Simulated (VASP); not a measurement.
# Cd2TeS (P3m1) in VASP: notebook

Runs on Cd2TeS. Level: PBEsol. Tasks: single point.

All numbers are computed with VASP 6.6.1; they aren't measurements. Logs are shortened: lines on timing, memory, paths and dates and some standing lists are left out, and cuts for length are marked.

### 1 The cell of the first run

Symmetry: P3m1, No. 156, trigonal system. Conventional cell: a = 4.357 Å, b = 4.357 Å, c = 7.348 Å, α = 90.00°, β = 90.00°, γ = 120.00°. Cd (site symmetry 3m) has 1 S at 2.60 Å and 3 Te at 2.65 Å within 3.4 Å. Within 3.6 Å of Cd (site symmetry 3m) lie 3 S at 2.70 Å and 1 Te at 2.96 Å. Te (site symmetry 3m) has 4 Cd at 2.65 to 2.96 Å within 3.5 Å. Within 3.4 Å of S (site symmetry 3m) lie 4 Cd at 2.60 to 2.70 Å.

### 2 Single point, PBEsol (strained)

INCAR reads:

```
SYSTEM = Cd2TeS
PREC     = Accurate       ! precision mode
ENCUT    = 520            ! plane-wave cutoff, eV
EDIFF    = 1E-6           ! SCF threshold, eV
ISMEAR   = 0              ! smearing method
SIGMA    = 0.1            ! smearing width, eV
LREAL    = .FALSE.        ! projectors in reciprocal space
LASPH    = .TRUE.         ! aspherical terms in the spheres
NELM     = 100            ! most SCF steps
ALGO     = Normal         ! electronic algorithm
ISIF     = 2              ! what is computed and relaxed
LWAVE    = .FALSE.        ! write WAVECAR
LCHARG   = .FALSE.        ! write CHGCAR
GGA      = PS             ! functional
NBANDS   = 26             ! bands
```

KPOINTS reads:

```
regular mesh
0
G
  12 12 6
  0 0 0
```

POSCAR reads:

```
Cd2TeS
1.0
    4.3571045619      0.0000000000      0.0000000000
   -2.1785522809      3.7733632376      0.0000000000
    0.0000000000      0.0000000000      7.3484378434
Cd Te S
2 1 1
Direct
    0.6666666700      0.3333333300      0.4939071853
    0.0000000000      0.0000000000      0.0082631311
    0.0000000000      0.0000000000      0.6052353431
    0.6666666700      0.3333333300      0.1405943405
```

Potentials or basis: VASP PAW PBE potentials, release 64 (Cd, Te, S).

The run is started by

```
cat potpaw_PBE.64/Cd/POTCAR potpaw_PBE.64/Te/POTCAR potpaw_PBE.64/S/POTCAR > POTCAR
mpirun -np 1 vasp_std > vasp.out
```

OUTCAR:

```text
SYSTEM = Cd2TeS
   PREC = Accurate
   ENCUT = 520
   EDIFF = 1E-6
   ISMEAR = 0
   LREAL = .FALSE.
   LASPH = .TRUE.
   NELM = 100
   ISIF = 2
   GGA = PS

 ion  position               nearest neighbor table
   1  0.667  0.333  0.494-   4 2.60   3 2.65   3 2.65   3 2.65
   2  0.000  0.000  0.008-   4 2.70   4 2.70   4 2.70   3 2.96
   3  0.000  0.000  0.605-   1 2.65   1 2.65   1 2.65   2 2.96
   4  0.667  0.333  0.141-   1 2.60   2 2.70   2 2.70   2 2.70

  LATTYP: Found a hexagonal cell.
 ALAT       =     4.3571045619
 C/A-ratio  =     1.6865415413

  Lattice vectors:

 A1 = (   4.3571045619,   0.0000000000,   0.0000000000)
 A2 = (  -2.1785522809,   3.7733632376,   0.0000000000)
 A3 = (   0.0000000000,   0.0000000000,   7.3484378434)

Analysis of symmetry for initial positions (statically):
=====================================================================
 Subroutine PRICEL returns:
 Original cell was already a primitive cell.

 Routine SETGRP: Setting up the symmetry group for a
 hexagonal supercell.

 Subroutine GETGRP returns: Found  6 space group operations
 (whereof  6 operations were pure point group operations)
 out of a pool of 24 trial point group operations.

The static configuration has the point symmetry C_3v.

Analysis of symmetry for dynamics (positions and initial velocities):
=====================================================================
 Subroutine PRICEL returns:
 Original cell was already a primitive cell.

 Routine SETGRP: Setting up the symmetry group for a
 hexagonal supercell.

 Subroutine GETGRP returns: Found  6 space group operations
 (whereof  6 operations were pure point group operations)
 out of a pool of 24 trial point group operations.

The dynamic configuration has the point symmetry C_3v.

 Subroutine INISYM returns: Found  6 space group operations
 (whereof  6 operations are pure point group operations),
 and found     1 'primitive' translations

----------------------------------------------------------------------------------------

                                     Primitive cell

  volume of cell :     120.8152

  direct lattice vectors                    reciprocal lattice vectors
     4.357104562  0.000000000  0.000000000     0.229510214  0.132507784  0.000000000
    -2.178552281  3.773363238  0.000000000     0.000000000  0.265015568  0.000000000
     0.000000000  0.000000000  7.348437843     0.000000000  0.000000000  0.136083345

  length of vectors
     4.357104562  4.357104562  7.348437843     0.265015568  0.265015568  0.136083345

  position of ions in fractional coordinates (direct lattice)
     0.666666670  0.333333330  0.493907185
     0.000000000  0.000000000  0.008263131
     0.000000000  0.000000000  0.605235343
     0.666666670  0.333333330  0.140594341

  ion indices of the primitive-cell ions
   primitive index   ion index
                 1           1
                 2           2
                 3           3
                 4           4

----------------------------------------------------------------------------------------

 KPOINTS: regular mesh

Automatic generation of k-mesh.
 Grid dimensions read from file:
 generate k-points for:   12   12    6

 Generating k-lattice:

  Cartesian coordinates                     Fractional coordinates (reciprocal lattice)
     0.019125851  0.011042315  0.000000000     0.083333333  0.000000000  0.000000000
     0.000000000  0.022084631  0.000000000     0.000000000  0.083333333  0.000000000
     0.000000000  0.000000000  0.022680557     0.000000000  0.000000000  0.166666667

  Length of vectors
     0.022084631  0.022084631  0.022680557

  Shift w.r.t. Gamma in fractional coordinates (k-lattice)
     0.000000000  0.000000000  0.000000000

 Subroutine IBZKPT returns following result:
 ===========================================

 Found    100 irreducible k-points:

 Following reciprocal coordinates:
            Coordinates               Weight
  0.000000  0.000000  0.000000      1.000000
  0.083333  0.000000  0.000000      6.000000
  0.166667  0.000000  0.000000      6.000000
  0.250000  0.000000  0.000000      6.000000
  0.333333 -0.000000  0.000000      6.000000
  0.416667  0.000000  0.000000      6.000000
[... 16 lines left out ...]
  0.166667  0.000000  0.166667      6.000000
  0.000000  0.166667  0.166667      6.000000
 [... further k-points ...]
   k-points           NKPTS =    100   k-points in BZ     NKDIM =    100   number of bands    NBANDS=     26
   number of dos      NEDOS =    301   number of ions     NIONS =      4
   total plane-waves  NPLWV =  57344
   dimension x,y,z NGX =    32 NGY =   32 NGZ =   56
   dimension x,y,z NGXF=    64 NGYF=   64 NGZF=  112
   ions per type =               2   1   1
   NGX,Y,Z   is equivalent  to a cutoff of  12.21, 12.21, 12.67 a.u.
   NGXF,Y,Z  is equivalent  to a cutoff of  24.42, 24.42, 25.34 a.u.
 SYSTEM =  Cd2TeS
   PREC   = accura    normal or accurate (medium, high low for compatibility)
   ISTART =      0    job   : 0-new  1-cont  2-samecut
   ICHARG =      2    charge: 1-file 2-atom 10-const
   ISPIN  =      1    spin polarized calculation?
   LNONCOLLINEAR =      F non collinear calculations
   LSORBIT =      F    spin-orbit coupling
   LASPH  =      T    aspherical Exc in radial PAW
   ENCUT  =  520.0 eV  38.22 Ry    6.18 a.u.   8.10  8.10 13.66*2*pi/ulx,y,z
   NELM   =    100;   NELMIN=  2; NELMDL= -5     # of ELM steps
   EDIFF  = 0.1E-05   stopping-criterion for ELM
   LREAL  =      F    real-space projection
   EDIFFG = 0.1E-04   stopping-criterion for IOM
   NSW    =      0    number of steps for IOM
   IBRION =     -1    ionic relax: 0-MD 1-quasi-New 2-CG
   NFREE  =      0    steps in history (QN), initial steepest desc. (CG)
   ISIF   =      2    stress and relaxation
   ISYM   =      2    0-nonsym 1-usesym 2-fastsym
   POTIM  = 0.5000    time-step for ionic-motion
   TEBEG  =    0.0;   TEEND  =   0.0 temperature during run
   PSTRESS=    0.0 pullay stress
   NELECT =      36.0000    total number of electrons
   NUPDOWN=      -1.0000    fix difference up-down
   EMIN   =  10.00;   EMAX   =-10.00  energy-range for DOS
   EFERMI =   0.00;   METHOD = LEGACY
   ISMEAR =     0;   SIGMA  =   0.10  broadening in eV -4-tet -1-fermi 0-gaus
   EFERMI_NEDOS =   21; number of points for ismear=-14 and -15
   IALGO  =     38    algorithm
   IMIX   =      4    mixing-type and parameters
     AMIX     =   0.40;   BMIX     =  1.00
     AMIX_MAG =   1.60;   BMIX_MAG =  1.00
  volume/ion in A,a.u.               =      30.20       203.83
  Fermi-wavevector in a.u.,A,eV,Ry     =   1.093457  2.066334 16.267788  1.195649
  Thomas-Fermi vector in A             =   2.229743
   LORBIT       =      0    0 simple, 1 ext, 2 COOP (PROOUT), +10 PAW based schemes
   GGA     = PS    functional components
   LHFCALC =     F    Hartree Fock is set to
   AEXX    =    0.0000 exact exchange contribution
   IVDW    =     0    specifies the selected vdW correction
   LEPSILON=     F    determine dielectric tensor
   LRPA    =     F    only Hartree local field effects (RPA)
 non-spin polarized calculation
 Gauss-broadening in eV      SIGMA  =   0.10
  energy-cutoff  :      520.00
  volume of cell :      120.82
 maximum number of plane-waves:      3274
   NGX = 17   NGY = 17   NGZ = 27

 number of electron      36.0000007 magnetization

 Free energy of the ion-electron system (eV)
  ---------------------------------------------------
  ext. energy  EPLUGINS =         0.00000000
  ---------------------------------------------------
  free energy    TOTEN  =       -11.78001161 eV

  energy without entropy =      -11.78000277  energy(sigma->0) =      -11.78000719

 E-fermi :   1.9906     XC(G=0):  -8.9024

 val. band max:        1.7955762360   @ k =   0.0000   0.0000   0.0000
 cond. band min:       2.1575070138   @ k =   0.0000   0.0000   0.0000
 fundamental gap:      0.3619307777
 Fermi energy:         1.9905626537

 k-point     1 :       0.0000    0.0000    0.0000
  band No.  band energies     occupation
      1     -10.2681      2.00000
      2      -9.6378      2.00000
      3      -6.6964      2.00000
      4      -6.6964      2.00000
      5      -6.3882      2.00000
      6      -6.2887      2.00000
[... 18 lines left out ...]
     25       8.1916      0.00000
     26       9.0045      0.00000

 k-point     2 :       0.0833    0.0000    0.0000
  band No.  band energies     occupation
      1     -10.2510      2.00000
      2      -9.6167      2.00000
      3      -6.6854      2.00000
      4      -6.6816      2.00000
      5      -6.3832      2.00000
      6      -6.2901      2.00000
[... 18 lines left out ...]
     25       8.3288      0.00000
     26       8.7967      0.00000

 k-point     3 :       0.1667    0.0000    0.0000
  band No.  band energies     occupation
      1     -10.2050      2.00000
      2      -9.5581      2.00000
      3      -6.6551      2.00000
      4      -6.6351      2.00000
      5      -6.3723      2.00000
      6      -6.2912      2.00000
[... 18 lines left out ...]
     25       8.3397      0.00000
     26       8.7330      0.00000

 k-point     4 :       0.2500    0.0000    0.0000
  band No.  band energies     occupation
      1     -10.1436      2.00000
      2      -9.4762      2.00000
      3      -6.6137      2.00000
      4      -6.5591      2.00000
      5      -6.3647      2.00000
      6      -6.2926      2.00000
[... 18 lines left out ...]
     25       8.5578      0.00000
     26       9.1416      0.00000
[... 496 lines left out ...]
      1     -10.2395      2.00000
      2      -9.6270      2.00000
      3      -6.6854      2.00000
      4      -6.6818      2.00000
      5      -6.3695      2.00000
      6      -6.2903      2.00000
[... 18 lines left out ...]
     25       8.2090      0.00000
     26       8.7183      0.00000

 k-point    23 :       0.1667    0.0000    0.1667
  band No.  band energies     occupation
      1     -10.1955      2.00000
      2      -9.5658      2.00000
      3      -6.6552      2.00000
      4      -6.6354      2.00000
      5      -6.3659      2.00000
      6      -6.2898      2.00000
[... 18 lines left out ...]
     25       8.4508      0.00000
     26       8.5974      0.00000

 k-point    24 :       0.0000    0.1667    0.1667
  band No.  band energies     occupation
      1     -10.1955      2.00000
      2      -9.5658      2.00000
      3      -6.6549      2.00000
      4      -6.6357      2.00000
      5      -6.3611      2.00000
      6      -6.2920      2.00000
[... 18 lines left out ...]
     25       8.5393      0.00000
     26       8.6071      0.00000

 [... further k-points ...]

------------------------ aborting loop because EDIFF is reached ----------------------------------------

  FORCE on cell =-STRESS in cart. coord.  units (eV):
  Direction    XX          YY          ZZ          XY          YZ          ZX
  --------------------------------------------------------------------------------------
  -------------------------------------------------------------------------------------
  Total        1.2603652      1.2603652     -2.2573944      0.0000000      0.0000000     -0.0000000
  in kB       16.7141914     16.7141914    -29.9361810      0.0000000      0.0000000     -0.0000000
  external PRESSURE =       1.1640673 kB  Pullay stress =       0.0000000 kB

 VOLUME and BASIS-vectors are now :
 -----------------------------------------------------------------------------
  energy-cutoff  :      520.00
  volume of cell :      120.82
      direct lattice vectors                 reciprocal lattice vectors
     4.357104562  0.000000000  0.000000000     0.229510214  0.132507784  0.000000000
    -2.178552281  3.773363238  0.000000000     0.000000000  0.265015568  0.000000000
     0.000000000  0.000000000  7.348437843     0.000000000  0.000000000  0.136083345

 POSITION                                       TOTAL-FORCE (eV/Angst)
 -----------------------------------------------------------------------------------
      2.17855      1.25779      3.62945        -0.000000      0.000000     -1.035524
      0.00000      0.00000      0.06072        -0.000000      0.000000      0.348146
      0.00000      0.00000      4.44753         0.000000     -0.000000      1.420282
      2.17855      1.25779      1.03315         0.000000     -0.000000     -0.732904
 -----------------------------------------------------------------------------------
    total drift:                               -0.000020      0.000012      0.000168

  FREE ENERGIE OF THE ION-ELECTRON SYSTEM (eV)
  ---------------------------------------------------
  free  energy   TOTEN  =       -11.7800116066 eV

  energy  without entropy=      -11.7800027697  energy(sigma->0) =      -11.78000719
```

It took 3.7 min on 1 thread of AMD EPYC 9R45 (Zen 5), shared host; peak memory 0.4 GiB.

What came out:

* Free energy: -11.7800 eV
* Pressure: 0.1 GPa
* Largest force: 1.420 eV/Å
* Band gap on the k mesh: 0.36 eV, direct

Forces on the atoms (eV/Å):
```
Cd   0.000  0.000 -1.036
Cd   0.000  0.000  0.348
Te   0.000  0.000  1.420
S    0.000  0.000 -0.733
```

Caveat: the cell differs from its parent crystal (strained); the PAW data sets were made with another functional, which shifts forces and pressure a little; spin-orbit coupling is left out, which moves the levels of the heavy elements. A k mesh can miss the band edges.

(Part 1 of 2 ends here.)
